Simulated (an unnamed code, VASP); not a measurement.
# GaP: VASP beside the unnamed code

Wanted: the spread between two codes on one cell, functional and k mesh. The structure shown is the end of the unnamed-code relaxation below.

Main program and level: unnamed code; plane waves, with VASP 6.6.1 beside it; LDA.

### 1. Set-up

The structure is hexagonal, space group P6_3mc (No. 186). The conventional cell has a = 3.837 Å, b = 3.837 Å, c = 6.325 Å, α = 90.00°, β = 90.00°, γ = 120.00°. Nearest to Ga lie 4 P at 2.35 to 2.37 Å. P has 4 Ga at 2.35 to 2.37 Å nearest. Farther neighbours are not listed.

### 2. The unnamed code: relaxation, LDA

The unnamed code runs on its default PAW (the set named soft_2) files.

This run makes the geometry at which the two programs are then compared.

Input file input.yaml:

```yaml
crystal:
  lattice:
    - [3.8366114982, -2.883e-07, 0.0]
    - [-1.9183054994, 3.3226031661, 0.0]
    - [0.0, 0.0, 6.3271069874]
  atoms:
    - { symbol: Ga, position: [0.6666666667, 0.3333333333, 0.5001076863] }
    - { symbol: Ga, position: [0.3333333333, 0.6666666667, 0.0001076863] }
    - { symbol: P, position: [0.6666666667, 0.3333333333, 0.8738923137] }
    - { symbol: P, position: [0.3333333333, 0.6666666667, 0.3738923137] }
kpoints:
  mp_grid: { grid: [9, 9, 4] }
hamiltonian:
  xc: lda
scf:
  occupations: { method: gaussian, width: 0.02 }
output:
  forces: true
  stress: true
  eigenvalues: true
relax:
  adjacent_minimum: "off"
  f_tol: 0.001
  max_steps: 60
  cell: { stress_tol: 0.02, fix: [volume] }
```

Launch:

```console
$ dft run input.yaml --threads 4 --pin off --max-ram 8192MiB --backend cpu --events-out ev --progress --plain --runs-dir out
```

Numbers of over 12 decimals in the logs are rounded to 6 here.

The log of the run:

```text
Engine: dft, aarch64-unknown-linux-gnu
Pseudopotentials: kind: paw
Pseudopotential: Ga, paw, valence charge 13, recommended cutoff 420 eV (normal), Ga.paw
Pseudopotential: P, paw, valence charge 5, recommended cutoff 420 eV (normal), P.paw
Functional definition: SPW92
  exchange = slater_x
  correlation = pw_c
Crystal: 4 atoms, lattice volume = 80.655 Å³
Basis set: ecut = 420 eV, 1581 PW (Γ)
Bands: 22, of which v1, the nominal top of the filled ones, is band 18 counted from 1 (17 counted from 0)
Symmetry: 12 space group operations
Space group: P63mc (ITA 186), of the structure as read, at distance tolerance 4.3e-5 Å
k-points: 36 of 324 (time reversal used)
Non-local potential: Ga, projectors of the file, l = 0: 2, l = 1: 2, l = 2: 3, l = 3: 1
Non-local potential: P, projectors of the file, l = 0: 2, l = 1: 2, l = 2: 2
PAW form: soft (Blöchl's): semilocal exchange-correlation on the pseudo side does not see the compensation charge
PAW frozen core: Ga, regenerated for the run's functional, and the local potential with it (the file was generated under x = pbe(κ = 0.804, μ = 0.219515), c = pbe(β = 0.066725))
PAW frozen core: P, regenerated for the run's functional, and the local potential with it (the file was generated under x = pbe(κ = 0.804, μ = 0.219515), c = pbe(β = 0.066725))
PAW one-centre angular grid: Ga, 590 points (default); XC on 64 Gauss nodes
PAW one-centre angular grid: P, 110 points (default); XC on 64 Gauss nodes
Initial density: superposition of atomic densities (neutral atoms: chi_scale 0, normalization atom), corrected by the library's trained network
Initial wavefunctions: pseudopotential atomic-orbital guess
Functional: x = slater, c = lda
SCF iter   1: F=—  HF=-8867.495586 eV  |F-HF|=—  |Δ(HF+E_count)|=         —  Δρ=6.35e-3  dr2=3.33e-2  ethr=1.77e-3  ⟨swp⟩=6.8  Hψ=4096  notcnv=0
preconditioner: auto → Resta (q_TF=auto, 2.385 Å⁻¹)  ε∞=4.2  [insulator: Δε(μ)=1.158 eV  Ē_g=13.917 eV  σ=0.020 eV  W_gap=1.00  n_scr=22 (ndim 8)  ℏωp=24.8 eV  f_vac=0.021  D(μ)=0.00/eV (n_scr^D=0)  ε∞_Penn≈4.2]
SCF iter   2: F=—  HF=-8867.483514 eV  |F-HF|=—  |Δ(HF+E_count)|=   1.21e-2  Δρ=3.33e-3  dr2=6.49e-3  ethr=9.24e-5  ⟨swp⟩=2.2  Hψ=1393  notcnv=0
SCF iter   3: F=—  HF=-8867.482081 eV  |F-HF|=—  |Δ(HF+E_count)|=   1.43e-3  Δρ=8.56e-4  dr2=4.86e-4  ethr=1.80e-5  ⟨swp⟩=2.0  Hψ=1584  notcnv=0
SCF iter   4: F=—  HF=-8867.481714 eV  |F-HF|=—  |Δ(HF+E_count)|=   3.67e-4  Δρ=3.19e-4  dr2=7.34e-5  ethr=1.35e-6  ⟨swp⟩=2.0  Hψ=1531  notcnv=0
SCF iter   5: F=—  HF=-8867.481716 eV  |F-HF|=—  |Δ(HF+E_count)|=   1.58e-6  Δρ=7.75e-5  dr2=7.06e-6  ethr=2.04e-7  ⟨swp⟩=1.0  Hψ=792  notcnv=0
SCF iter   6: F=—  HF=-8867.481717 eV  |F-HF|=—  |Δ(HF+E_count)|=   8.27e-7  Δρ=1.88e-5  dr2=2.98e-7  ethr=1.96e-8  ⟨swp⟩=2.0  Hψ=1448  notcnv=0
SCF iter   7: F=-8867.481717 eV  HF=-8867.481717 eV  |F-HF|=1.70e-9  |Δ(HF+E_count)|=   1.03e-7  Δρ=2.42e-6  dr2=5.70e-9  ethr=2.78e-10  ⟨swp⟩=6.1  Hψ=3625  notcnv=0
SCF 1 converged in 7 iterations: F = -8867.481717 eV  dr2 = 5.70e-9
  greatest PAW one-centre occupation: 0.994 electrons in one spin orbital (limit 2), on the Ga atom at site 1 (counted from 0), in its partial waves of l = 2
relax step   1: F+E_penalty+E_count = -8867.48171674 eV  Δ(F+E_penalty+E_count) = +0.000e0 eV  max|allowed force component| = 1.025e-2 eV/Å  Δτ_max = 0.0000 Å  P = -2.493 GPa  Ω = 80.655 Å³  fix = [volume]  reactions: volume -2.493 GPa  (7 SCF iters, dr2 threshold 1.00e-7 eV, accepted)
[...]
relax step   2: F+E_penalty+E_count = -8867.48173014 eV  Δ(F+E_penalty+E_count) = -1.341e-5 eV  max|allowed force component| = 1.120e-3 eV/Å  Δτ_max = 0.0008 Å  P = -2.490 GPa  Ω = 80.655 Å³  energy of the carried Pulay correction = +2.587e-16 eV  fix = [volume]  reactions: volume -2.490 GPa  (4 SCF iters, dr2 threshold 6.57e-9 eV, accepted)
[...]
relax step   3: F+E_penalty+E_count = -8867.48173402 eV  Δ(F+E_penalty+E_count) = -3.879e-6 eV  max|allowed force component| = 6.456e-4 eV/Å  Δτ_max = 0.0001 Å  P = -2.491 GPa  Ω = 80.655 Å³  energy of the carried Pulay correction = +2.957e-17 eV  fix = [volume]  reactions: volume -2.491 GPa  (4 SCF iters, dr2 threshold 4.53e-9 eV, accepted)
[...]
relax step   4: F+E_penalty+E_count = -8867.48173279 eV  Δ(F+E_penalty+E_count) = +1.227e-6 eV  max|allowed force component| = 6.439e-4 eV/Å  Δτ_max = 0.0000 Å  P = -2.491 GPa  Ω = 80.655 Å³  fix = [volume]  reactions: volume -2.491 GPa  stress off target by 5.39e-3 GPa on what of the cell is left free  SCF on the basis re-selected at this cell (its energy is not comparable with the rows above)  (5 SCF iters)
basis re-selected at this cell: Δ(F+E_penalty+E_count) = +1.227e-6 eV, ΔP = +0.000 GPa vs the last step (what re-selecting the basis moved, of the pressure what is left beyond the Pulay correction that the steps carried, after the strain that the cell walked since its last selection, with what the two solves' SCF thresholds leave and, on support functions, any second-order correction that the steps lacked; it is no m [...]
SCF converged after 5 iterations
Free energy (F): -8867.481733 eV
Harris-Foulkes:  -8867.481733 eV  (|F-HF|=9.09e-12)
Internal energy: -8867.481733 eV  (E = F + TS)
E sigma→0 (E₀):  -8867.481733 eV
Fermi energy:    7.589572 eV
--- Per-component energies (eV) ---
  E_band       = -127.630349
  E_kinetic    = 373.540702
  E_local      = -4411.771493  (includes V_loc(G=0)·N_el)
  E_nonlocal   = 924.082183
  E_hartree    = 2035.352096
  E_xc         = -260.303629
  E_vxc        = -239.408055  (∫ρ·V_xc dr)
  E_paw        = -4906.013327  (= ΣΔE_a)
  E_vpaw       = -844.777797  (= ΣTr[D̂ρ^β])
  E_aug_tail   = -0.000229  (compensation charges beyond the density's cutoff)
  E_ewald      = -2626.059698
  E_core_change = 3.691663  (= ΣΔE_core)
  E_smearing   = -0.000000  (= −TS)
  E_closure    = 0.000000  (closes the sum)
  Σ components = -8867.481733   (vs F -8867.481733, Δ=0.00e0)
--- Forces (eV/Å), atoms counted from 1 ---
  atom   1  Ga     0.00000000    -0.00000000     0.00064392
  atom   2  Ga    -0.00000000     0.00000000     0.00064392
  atom   3  P      0.00000000    -0.00000000    -0.00064397
  atom   4  P     -0.00000000     0.00000000    -0.00064397
  max |Σ_I F_I| component: 1.02e-7 eV/Å
--- Stress (GPa, compression-positive) ---
       -2.488172       0.000000       0.000000
        0.000000      -2.488172       0.000000
        0.000000       0.000000      -2.496258
  P = ⅓ Tr σ = -2.4909 GPa (-24.909 kbar)
--- Band table (eV; the first three rows and the last of 36) ---
  k-point 0: bands = [... 14 lower, 5.7254, 6.8035, 6.9871, 6.9871, 8.1918, 8.6411, 10.5286, 10.5286]
  k-point 1: bands = [... 14 lower, 5.8737, 5.8737, 6.7515, 6.7515, 8.3942, 9.5376, 10.7455, 10.7455]
  k-point 2: bands = [... 14 lower, 6.2718, 6.2718, 6.2718, 6.2718, 8.9705, 8.9705, 11.3091, 11.3091]
  k-point 35: bands = [... 14 lower, 2.9485, 2.9485, 5.2198, 5.2198, 9.3315, 9.3315, 11.6540, 11.6540]
--- Relaxed structure (3 steps of the walk, 3 accepted, 1 SCFs on fresh bases) ---
  F+E_penalty+E_count = -8867.48173279 eV   max|allowed force component| = 6.439e-4 eV/Å   (the final SCF, on the basis selected at the relaxed cell)
  cell:  # Å, volume = 80.6550 Å³
    - [3.837222, -2.8836020560704064e-7, 0]
    - [-1.918611, 3.323131, 0]
    - [0, 0, 6.325095]
  atoms:
    - { symbol: Ga, position: [0.666667, 0.333333, 0.499988] }
    - { symbol: Ga, position: [0.333333, 0.666667, -1.1789583173442462e-5] }
    - { symbol: P, position: [0.666667, 0.333333, 0.874012] }
    - { symbol: P, position: [0.333333, 0.666667, 0.374012] }
```

Run time: 5.5 s. Hardware: 4 threads of Arm Neoverse V2, shared host; peak memory 0.37 GiB.

Reading the cycles: dr2 is the Hartree energy of the density residual (eV), the measure of convergence; HF is the Harris–Foulkes estimate of the energy, which meets the free energy F at convergence.

### 3. VASP: single point, LDA, pair 1

The same cell, functional (in two slightly different forms), mesh and smearing now go to VASP, with its own data sets.

Lines of VASP's logs that name or quote its potential files are left out.

Input file INCAR:

```
SYSTEM = GaP
PREC = Accurate
ENCUT = 500
EDIFF = 1E-06
NELM = 120
ISMEAR = 0
SIGMA = 0.02
LREAL = .FALSE.
ALGO = Normal
GGA = CA
NBANDS = 24
LORBIT = 11
LWAVE = .FALSE.
LCHARG = .FALSE.
ISIF = 2
LASPH = .TRUE.
GGA_COMPAT = .FALSE.
EFERMI = MIDGAP
KPAR = 2
```

Input file POSCAR:

```
GaP
1.0
    3.8372215377     -0.0000002884      0.0000000000
   -1.9186105191      3.3231314758      0.0000000000
    0.0000000000      0.0000000000      6.3250953869
Ga P
2 2
Direct
    0.6666666667      0.3333333333      0.4999882104
    0.3333333333      0.6666666667      0.9999882104
    0.6666666667      0.3333333333      0.8740117896
    0.3333333333      0.6666666667      0.3740117896
```

Input file KPOINTS:

```
Automatic mesh
0
Gamma
9 9 4
0 0 0
```

PAW data sets: Ga_d and P (LDA family, release 64).

Launch:

```console
$ mpirun -np 2 vasp_std
```

The log of the run:

```text
[banner, memory and clock lines left out]
running    2 mpi-ranks, on    1 nodes
 distrk:  each k-point on    1 cores,    2 groups
 distr:  one band on    1 cores,    1 groups

 POSCAR found type information on POSCAR GaP
 POSCAR found :  2 types and       4 ions
 LDA part: xc-table for (Slater(with rela. corr.)+CA(PZ))
 , standard interpolation
 POSCAR, INCAR and KPOINTS ok, starting setup
 FFT: planning ... GRIDC
 FFT: planning ... GRID_SOFT
 FFT: planning ... GRID
 WAVECAR not read
 entering main loop
       N       E                     dE             d eps       ncg     rms          rms(c)
DAV:   1     0.236316870994E+03    0.23632E+03   -0.17170E+04  1752   0.217E+03
DAV:   2     0.532187745011E+01   -0.23099E+03   -0.22400E+03  1864   0.468E+02
DAV:   3    -0.207266197701E+02   -0.26048E+02   -0.25903E+02  2152   0.123E+02
DAV:   4    -0.214810937376E+02   -0.75447E+00   -0.75373E+00  2176   0.229E+01
DAV:   5    -0.215010369071E+02   -0.19943E-01   -0.19936E-01  2320   0.320E+00    0.616E+00
DAV:   6    -0.209542188952E+02    0.54682E+00   -0.98159E-01  2488   0.137E+01    0.373E+00
DAV:   7    -0.208618533489E+02    0.92366E-01   -0.39321E-01  2120   0.332E+00    0.137E+00
DAV:   8    -0.208546437589E+02    0.72096E-02   -0.64672E-02  2232   0.323E+00    0.205E-01
DAV:   9    -0.208540152426E+02    0.62852E-03   -0.88366E-03  2232   0.171E+00    0.698E-02
DAV:  10    -0.208539790280E+02    0.36215E-04   -0.92774E-04  2400   0.360E-01    0.291E-02
DAV:  11    -0.208540105555E+02   -0.31527E-04   -0.16730E-04  2656   0.121E-01    0.269E-02
DAV:  12    -0.208540039084E+02    0.66471E-05   -0.23923E-05  2144   0.471E-02    0.209E-02
DAV:  13    -0.208540037567E+02    0.15164E-06   -0.10622E-06  1432   0.718E-03
   1 F= -.20854004E+02 E0= -.20854004E+02  d E =0.000000E+00
```

Parts of OUTCAR (step 3):

```text
ion  position               nearest neighbor table
   1  0.667  0.333  0.500-   4 2.35   4 2.35   4 2.35   3 2.37
   2  0.333  0.667  1.000-   3 2.35   3 2.35   3 2.35   4 2.37
   3  0.667  0.333  0.874-   2 2.35   2 2.35   2 2.35   1 2.37
   4  0.333  0.667  0.374-   1 2.35   1 2.35   1 2.35   2 2.37

  LATTYP: Found a hexagonal cell.
 ALAT       =     3.8372215377
 C/A-ratio  =     1.6483529358

 Subroutine GETGRP returns: Found 12 space group operations
 (whereof  6 operations were pure point group operations)

The static configuration has the point symmetry C_3v.
 The point group associated with its full space group is C_6v.

 Found     36 irreducible k-points:

   k-points           NKPTS =     36   k-points in BZ     NKDIM =     36   number of bands    NBANDS=     24

   dimension x,y,z NGX =    28 NGY =   28 NGZ =   48
   dimension x,y,z NGXF=    56 NGYF=   56 NGZF=   96

   ENCUT  =  500.0 eV  36.75 Ry    6.06 a.u.   7.00  7.00 11.53*2*pi/ulx,y,z

   NELECT =      36.0000    total number of electrons

 k-points in reciprocal lattice and weights: Automatic mesh
   0.00000000  0.00000000  0.00000000       0.003
   0.11111111  0.00000000  0.00000000       0.019
   0.22222222  0.00000000  0.00000000       0.019
   0.33333333  0.00000000  0.00000000       0.019
   0.44444444  0.00000000  0.00000000       0.019
   0.11111111  0.11111111  0.00000000       0.019
   0.22222222  0.11111111  0.00000000       0.037
   0.33333333  0.11111111  0.00000000       0.037
   0.44444444  0.11111111  0.00000000       0.019
[...]
0.33333333  0.22222222  0.50000000       0.037
   0.33333333  0.33333333  0.50000000       0.006

 average (electrostatic) potential at core
       1 -66.5325       2 -66.5325       3 -84.5940       4 -84.5940

 E-fermi :   5.2517

 k-point     1 :       0.0000    0.0000    0.0000
  band No.  band energies     occupation
    ...
     14       3.3805      2.00000
     15       3.3805      2.00000
     16       4.4580      2.00000
     17       4.6419      2.00000
     18       4.6419      2.00000
     19       5.8616      0.00000
     20       6.3243      0.00000
     21       8.1894      0.00000
     22       8.1894      0.00000
     23       8.5693      0.00000
    ...

 k-point     2 :       0.1111    0.0000    0.0000
  band No.  band energies     occupation
    ...
     14       2.3516      2.00000
     15       3.1196      2.00000
     16       3.5283      2.00000
     17       4.2902      2.00000
     18       4.4698      2.00000
     19       6.6353      0.00000
     20       7.0121      0.00000
     21       8.1107      0.00000
     22       8.5013      0.00000
     23       8.9004      0.00000
    ...

 k-point     3 :       0.2222    0.0000    0.0000
  band No.  band energies     occupation
    ...
     14       0.8968      2.00000
     15       1.8528      2.00000
     16       2.5998      2.00000
     17       3.7563      2.00000
     18       4.0658      2.00000
     19       6.6081      0.00000
     20       7.5389      0.00000
     21       8.8881      0.00000
     22       9.0594      0.00000
     23       9.0621      0.00000
    ...

  Total       -1.3184332     -1.3184332     -1.3184805      0.0000000     -0.0000000      0.0000000
  in kB      -26.1901065    -26.1901065    -26.1910465      0.0000000     -0.0000000      0.0000000
  external PRESSURE =     -26.1904198 kB  Pullay stress =       0.0000000 kB

  energy-cutoff  :      500.00
  volume of cell :       80.66
      direct lattice vectors                 reciprocal lattice vectors
     3.837221538 -0.000000288  0.000000000     0.260605241  0.150460480  0.000000000
    -1.918610519  3.323131476  0.000000000     0.000000023  0.300920999  0.000000000
     0.000000000  0.000000000  6.325095387     0.000000000  0.000000000  0.158100382

 POSITION                                       TOTAL-FORCE (eV/Angst)
 -----------------------------------------------------------------------------------
      1.91861      1.10771      3.16247         0.000000      0.000000      0.001007
      0.00000      2.21542      6.32502         0.000000      0.000000      0.001007
      1.91861      1.10771      5.52821        -0.000000     -0.000000     -0.001007
      0.00000      2.21542      2.36566         0.000000      0.000000     -0.001007
 -----------------------------------------------------------------------------------
    total drift:                               -0.000000      0.000000     -0.000027

  FREE ENERGIE OF THE ION-ELECTRON SYSTEM (eV)
  ---------------------------------------------------
  free  energy   TOTEN  =       -20.8540037567 eV

  energy  without entropy=      -20.8540037567  energy(sigma->0) =      -20.85400376

 total charge
# of ion       s       p       d       tot
------------------------------------------
    1        0.874   0.862  10.012  11.747
    2        0.874   0.862  10.012  11.747
    3        1.024   1.517   0.000   2.541
    4        1.024   1.517   0.000   2.541
--------------------------------------------------
tot          3.795   4.758  20.023  28.576

[... 3 further parts left out ...]
```

The run ends at a pressure of -2.62 GPa, with forces up to 0.0010 eV/Å.

### 4. Side by side

Known differences besides the potentials themselves: the two LDA forms differ slightly; the cutoff is 420 eV in the unnamed code and 500 eV in VASP; VASP's log shows a relativistic correction to its local exchange, the unnamed code's none; the unnamed code's pressure holds a Pulay correction, VASP's none. Total energies have different zeros and are not compared.

Both answers:

```tsv
quantity	unnamed code	VASP	difference
pressure (GPa)	-2.49	-2.62	+0.13
gap on the k mesh (eV)	1.205	1.220	-0.015
```

A gap on the mesh is an upper bound, since the band edges may lie between its points.

### 5. The unnamed code: relaxation, LDA

This run makes the geometry at which the two programs are then compared. The cell compared in this pair holds 83.00 Å³, against 80.66 Å³ for the pair before.

The structure compared here is the end of the unnamed-code relaxation.

Changes to input.yaml since step 2:

```diff
@@ -2,5 +2,5 @@
   lattice:
-    - [3.8366114982, -2.883e-07, 0.0]
-    - [-1.9183054994, 3.3226031661, 0.0]
-    - [0.0, 0.0, 6.3271069874]
+    - [3.8735042566, -2.911e-07, 0.0]
+    - [-1.9367518762, 3.3545532334, 0.0]
+    - [0.0, 0.0, 6.3879482869]
   atoms:
```

Launch:

```console
$ dft run input.yaml --threads 4 --pin off --max-ram 8192MiB --backend cpu --events-out ev --progress --plain --runs-dir out
```

The log of the run:

```text
[...]
Crystal: 4 atoms, lattice volume = 83.004 Å³
Basis set: ecut = 420 eV, 1665 PW (Γ)
Bands: 22, of which v1, the nominal top of the filled ones, is band 18 counted from 1 (17 counted from 0)
Symmetry: 12 space group operations
[...]
k-points: 36 of 324 (time reversal used)
[...]
--- Relaxed structure (3 steps of the walk, 3 accepted, 1 SCFs on fresh bases) ---
[...]
cell:  # Å, volume = 83.0042 Å³
    - [3.874725, -2.911917801210658e-7, 0]
    - [-1.937362, 3.355611, 0]
    - [0, 0, 6.383922]
  atoms:
    - { symbol: Ga, position: [0.666667, 0.333333, 0.499879] }
    - { symbol: Ga, position: [0.333333, 0.666667, -0.000121308] }
    - { symbol: P, position: [0.666667, 0.333333, 0.874121] }
    - { symbol: P, position: [0.333333, 0.666667, 0.374121] }
[key lines of the parts left out:]
SCF converged after 6 iterations
Free energy (F): -8867.429326 eV
Fermi energy:    7.185461 eV
P = ⅓ Tr σ = -4.5974 GPa (-45.974 kbar)
```

Run time: 5.9 s. Hardware: 4 threads of Arm Neoverse V2, shared host; peak memory 0.37 GiB.

For the gap on the k-mesh, step 4 gave 1.20; this run, with cell volume +2.9 %, gives 1.13.

(Part 1 of 2 ends here.)

[Lines on the potential files, build, host, timing and source positions are cut from VASP's logs without a mark.]

[Logs are printed without paths, hosts, clocks, repeated set-up lines and the standing remarks that a program may print on its own settings, such as how far it seeks lower states.]

[Hosts, paths, dates, database ids (printed as entryN), source tags and the programs' standing remarks are cut or masked in the printed files.]

[VASP runs that did not converge can be left out without a line of their own.]
